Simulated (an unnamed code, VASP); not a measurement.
# Cs2SnBr6: VASP beside the unnamed code

Aim: how closely do two programs agree when they are given the same cell, functional and k mesh? The cell is taken from a series of runs on this material, whose earlier steps may have relaxed, scaled, displaced or heated it; both programs get it as it stands.

Program: the unnamed code. Level of theory: plane waves, with VASP 6.6.1 beside it; PBE0. Results are calculated unless marked as measured.

### Step 1. The starting structure

It takes space group Fm-3m (No. 225, cubic). Conventional cell: a = 10.986 Å, b = 10.986 Å, c = 10.986 Å, α = 90.00°, β = 90.00°, γ = 90.00°. Nearest to Cs lie 12 Br at 3.89 Å. Nearest to Sn lie 6 Br at 2.63 Å. Nearest to Br lie 1 Sn at 2.63 Å and 4 Cs at 3.89 Å. Farther neighbours and most contacts between anions are not listed.

Structure file:

```
Cs Sn Br
1.0
     0.00000    5.49314    5.49314
     5.49314    0.00000    5.49314
     5.49314    5.49314    0.00000
Cs Sn Br
2 1 6
Cartesian
  8.2397 8.2397 8.2397
  2.7466 2.7466 2.7466
  0.0000 0.0000 0.0000
  5.4931 5.4931 2.6296
  5.4931 5.4931 8.3567
  2.6296 5.4931 5.4931
  5.4931 2.6296 5.4931
  8.3567 5.4931 5.4931
  5.4931 8.3567 5.4931
```

### Step 2. VASP: G0W0 gap, PBE0

Quasiparticle shifts depend on high empty states and on the cores, so they are the hardest test of two PAW sets.

Lines of VASP's logs that name or quote its potential files are left out.

The run reads the wave functions of an earlier VASP run, which isn't shown here.

INCAR reads:

```
SYSTEM = Cs2SnBr6
PREC = Accurate
ENCUT = 300
ISMEAR = 0
SIGMA = 0.01
LREAL = .FALSE.
LHFCALC = .TRUE.
AEXX = 0.25
GGA = PE
LASPH = .TRUE.
NBANDS = 1026
PRECFOCK = Fast
ALGO = EVGW0
NELMGW = 1
ENCUTGW = 120
NOMEGA = 64
NBANDSGW = 45
LWAVE = .FALSE.
LCHARG = .FALSE.
```

POSCAR reads:

```
Cs2SnBr6
1.0
    0.0000000000      5.4931416073      5.4931416073
    5.4931416073      0.0000000000      5.4931416073
    5.4931416073      5.4931416073      0.0000000000
Cs Sn Br
2 1 6
Direct
    0.7500000000      0.7500000000      0.7500000000
    0.2500000000      0.2500000000      0.2500000000
    0.0000000000      0.0000000000      0.0000000000
    0.2393516100      0.2393516100      0.7606483900
    0.7606483900      0.7606483900      0.2393516100
    0.7606483900      0.2393516100      0.2393516100
    0.2393516100      0.7606483900      0.2393516100
    0.2393516100      0.7606483900      0.7606483900
    0.7606483900      0.2393516100      0.7606483900
```

KPOINTS reads:

```
Automatic mesh
0
Gamma
2 2 2
0 0 0
```

Potentials, in the order of the species: Cs_sv_GW, Sn_d_GW and Br_GW (PBE family, release 64).

Launch:

```bash
$ export OMP_NUM_THREADS=3
$ mpirun -np 1 vasp_std
```

Numbers of over 12 decimals in the logs are rounded to 6 here.

What it wrote:

```text
[banner, memory and clock lines left out]
running    1 mpi-ranks, on    1 nodes
 distrk:  each k-point on    1 cores,    1 groups
 distr:  one band on    1 cores,    1 groups
 Offloading initialized ...    1 GPUs detected
 POSCAR found type information on POSCAR CsSnBr
 POSCAR found :  3 types and       9 ions
|                                                                             |
|           W    W    AA    RRRRR   N    N  II  N    N   GGGG   !!!           |
|           W    W   A  A   R    R  NN   N  II  NN   N  G    G  !!!           |
|           W    W  A    A  R    R  N N  N  II  N N  N  G       !!!           |
|           W WW W  AAAAAA  RRRRR   N  N N  II  N  N N  G  GGG   !            |
|           WW  WW  A    A  R   R   N   NN  II  N   NN  G    G                |
|           W    W  A    A  R    R  N    N  II  N    N   GGGG   !!!           |
|                                                                             |
|     The default for ENCUTGWSOFT is different in this version of VASP.       |
|     please manually set ENCUTGWSOFT =120 in the INCAR file.                 |
|                                                                             |

 LDA part: xc-table for (Slater+PW92), standard interpolation
 found WAVECAR, reading the header
 POSCAR, INCAR and KPOINTS ok, starting setup
 FFT: planning ... GRIDC
 FFT: planning ... GRID_SOFT
 FFT: planning ... GRID
 reading WAVECAR
 the WAVECAR file was read successfully
 initial charge from wavefunction

 The Fermi energy was updated, please check that it is located mid-gap
 values below the HOMO (VB) or above the LUMO (CB) will cause erroneous energies
 E-fermi :   0.4288

 calculate exact exchange contribution
 the WAVEDER file was read successfully
energies w=
    0.000    0.000    0.592    0.000    1.184    0.000    1.772    0.000
    2.357    0.000    2.936    0.000    3.510    0.000    4.077    0.000
    4.637    0.000    5.190    0.000    5.734    0.000    6.272    0.000
    6.802    0.000    7.325    0.000    7.841    0.000    8.351    0.000
    8.856    0.000    9.357    0.000    9.853    0.000   10.347    0.000
   10.839    0.000   11.330    0.000   11.822    0.000   12.314    0.000
   12.810    0.000   13.309    0.000   13.814    0.000   14.325    0.000
   14.844    0.000   15.373    0.000   15.915    0.000   16.469    0.000
   17.040    0.000   17.629    0.000   18.239    0.000   18.873    0.000
   19.535    0.000   20.228    0.000   20.956    0.000   21.725    0.000
   22.541    0.000   23.410    0.000   24.340    0.000   25.340    0.000
   26.422    0.000   27.599    0.000   28.887    0.000   30.305    0.000
   31.878    0.000   33.636    0.000   35.617    0.000   37.870    0.000
   40.458    0.000   43.465    0.000   47.005    0.000   51.236    0.000
   56.382    0.000   62.777    0.000   70.932    0.000   81.681    0.000
   96.479    0.000  118.106    0.000  152.637    0.000  216.362    0.000
 responsefunction array rank=     982
 LDA part: xc-table for (Slater+PW92), standard interpolation

 allocating  64 responsefunctions rank=   982
 shmem allocating  64 responsefunctions rank=   982
 response function shared by NCSHMEM nodes    1
 Doing            64  frequencies on each core in blocks of            64
NQ=   1    0.0000    0.0000    0.0000,
|.........|.........|.........|.........|.........|.........|.........|.........
 performed        862000 updates of chi_q(r,r)
 total number of BLAS operations       6425.51 Gflops
NQ=   2    0.5000    0.0000    0.0000,
|.........|.........|.........|.........|.........|.........|.........|.........
 performed       2186000 updates of chi_q(r,r)
 total number of BLAS operations      16558.18 Gflops
NQ=   3    0.5000    0.5000    0.0000,
|.........|.........|.........|.........|.........|.........|.........|.........
 performed       3417000 updates of chi_q(r,r)
 total number of BLAS operations      26061.54 Gflops
 resolving degeneracies of screened two electron integrals

 calculate QP shifts <psi_nk| G(iteration)W_0 |psi_nk>: iteration 1
 entering main loop
```

OUTCAR, selected parts (step 2):

```text
ion  position               nearest neighbor table
   1  0.750  0.750  0.750-
   2  0.250  0.250  0.250-
   3  0.000  0.000  0.000-   4 2.63   5 2.63   6 2.63   7 2.63   8 2.63   9 2.63
   4  0.239  0.239  0.761-   3 2.63
   5  0.761  0.761  0.239-   3 2.63
   6  0.761  0.239  0.239-   3 2.63
   7  0.239  0.761  0.239-   3 2.63
   8  0.239  0.761  0.761-   3 2.63
   9  0.761  0.239  0.761-   3 2.63

  LATTYP: Found a face centered cubic cell.
 ALAT       =    10.9862832146

 Subroutine GETGRP returns: Found 48 space group operations
 (whereof 48 operations were pure point group operations)

The static configuration has the point symmetry O_h .

 Found      3 irreducible k-points:

   k-points           NKPTS =      3   k-points in BZ     NKDIM =      8   number of bands    NBANDS=   1026

   dimension x,y,z NGX =    48 NGY =   48 NGZ =   48
   dimension x,y,z NGXF=    96 NGYF=   96 NGZF=   96

   ENCUT  =  300.0 eV  22.05 Ry    4.70 a.u.  10.97 10.97 10.97*2*pi/ulx,y,z

   NELECT =      74.0000    total number of electrons

  energy-cutoff  :      300.00
  volume of cell :      331.51
      direct lattice vectors                 reciprocal lattice vectors
     0.000000000  5.493141607  5.493141607    -0.091022594  0.091022594  0.091022594
     5.493141607  0.000000000  5.493141607     0.091022594 -0.091022594  0.091022594
     5.493141607  5.493141607  0.000000000     0.091022594  0.091022594 -0.091022594

 k-points in reciprocal lattice and weights: Automatic mesh
   0.00000000  0.00000000  0.00000000       0.125
   0.50000000  0.00000000  0.00000000       0.500
   0.50000000  0.50000000  0.00000000       0.375

 E-fermi :   0.4288

 QP shifts <psi_nk| G(iteration)W_0 |psi_nk>: iteration 1
 for sc-GW calculations column KS-energies equals QP-energies in previous step
 and V_xc(KS)=  KS-energies - (<T + V_ion + V_H > + <T+V_H+V_ion>^1  + <V_x>^1)
 k-point   1 :       0.0000    0.0000    0.0000
  band No.  KS-energies  QP-energies   sigma(KS)   V_xc(KS)     V^pw_x(r,r')   Z            occupation Imag(sigma)
    ...
     34      -1.5870      -2.2088     -14.9143     -14.1501     -16.6374       0.8136       2.0000       0.0556
     35      -1.2003      -1.8514     -15.0826     -14.2830     -16.8646       0.8143       2.0000       0.0555
     36      -1.2003      -1.8514     -15.0826     -14.2830     -16.8646       0.8143       2.0000       0.0555
     37      -1.2003      -1.8514     -15.0826     -14.2830     -16.8646       0.8143       2.0000       0.0555
     38       2.0578       2.3866     -10.1714     -10.5628      -7.5117       0.8401       0.0000      -0.0317
     39       5.8282       5.9680      -6.0774      -6.2394      -2.9893       0.8635       0.0000      -0.0511
     40       6.0702       6.3831      -8.1450      -8.5149      -4.8606       0.8458       0.0000      -0.0537
     41       6.0702       6.3831      -8.1450      -8.5149      -4.8606       0.8458       0.0000      -0.0537
    ...

 k-point   2 :       0.5000    0.0000    0.0000
  band No.  KS-energies  QP-energies   sigma(KS)   V_xc(KS)     V^pw_x(r,r')   Z            occupation Imag(sigma)
    ...
     34      -1.6305      -2.2645     -14.8342     -14.0533     -16.5840       0.8117       2.0000       0.0562
     35      -1.4664      -2.1410     -14.8739     -14.0425     -16.6904       0.8115       2.0000       0.0558
     36      -1.4035      -2.0202     -14.9447     -14.1875     -16.6405       0.8144       2.0000       0.0545
     37      -1.4035      -2.0202     -14.9447     -14.1875     -16.6405       0.8144       2.0000       0.0545
     38       2.9440       3.3797     -11.0582     -11.5810      -8.2661       0.8337       0.0000      -0.0334
     39       5.7244       5.9619      -8.0838      -8.3652      -4.7960       0.8444       0.0000      -0.0549
     40       7.1068       7.3197      -6.3997      -6.6482      -3.2337       0.8568       0.0000      -0.0539
     41       7.3193       7.7423      -9.1310      -9.6371      -5.5996       0.8360       0.0000      -0.0650
    ...

 k-point   3 :       0.5000    0.5000    0.0000
  band No.  KS-energies  QP-energies   sigma(KS)   V_xc(KS)     V^pw_x(r,r')   Z            occupation Imag(sigma)
    ...
     34      -1.8196      -2.4653     -14.6822     -13.8840     -16.4547       0.8089       2.0000       0.0568
     35      -1.8196      -2.4653     -14.6822     -13.8840     -16.4547       0.8089       2.0000       0.0568
     36      -1.7056      -2.1928     -14.8429     -14.2393     -16.2719       0.8071       2.0000       0.0508
     37      -1.2183      -1.8699     -15.0485     -14.2479     -16.8252       0.8139       2.0000       0.0554
     38       3.1970       3.6593     -11.3230     -11.8802      -8.4931       0.8297       0.0000      -0.0339
     39       6.8977       7.2783      -9.1454      -9.6009      -5.5919       0.8356       0.0000      -0.0645
     40       6.8977       7.2783      -9.1454      -9.6009      -5.5919       0.8356       0.0000      -0.0645
     41       7.2386       7.5590      -7.9747      -8.3547      -4.5532       0.8432       0.0000      -0.0663
    ...
```

[end of part 1 of 2]

[Lines on the potential files, build, host, timing and source positions are cut from VASP's logs without a mark.]

[Logs are printed without paths, hosts, clocks, repeated set-up lines and the standing remarks that a program may print on its own settings, such as how far it seeks lower states.]

[Hosts, paths, dates, database ids (printed as entryN), source tags and the programs' standing remarks are cut or masked in the printed files.]

[VASP runs that did not converge can be left out without a line of their own.]
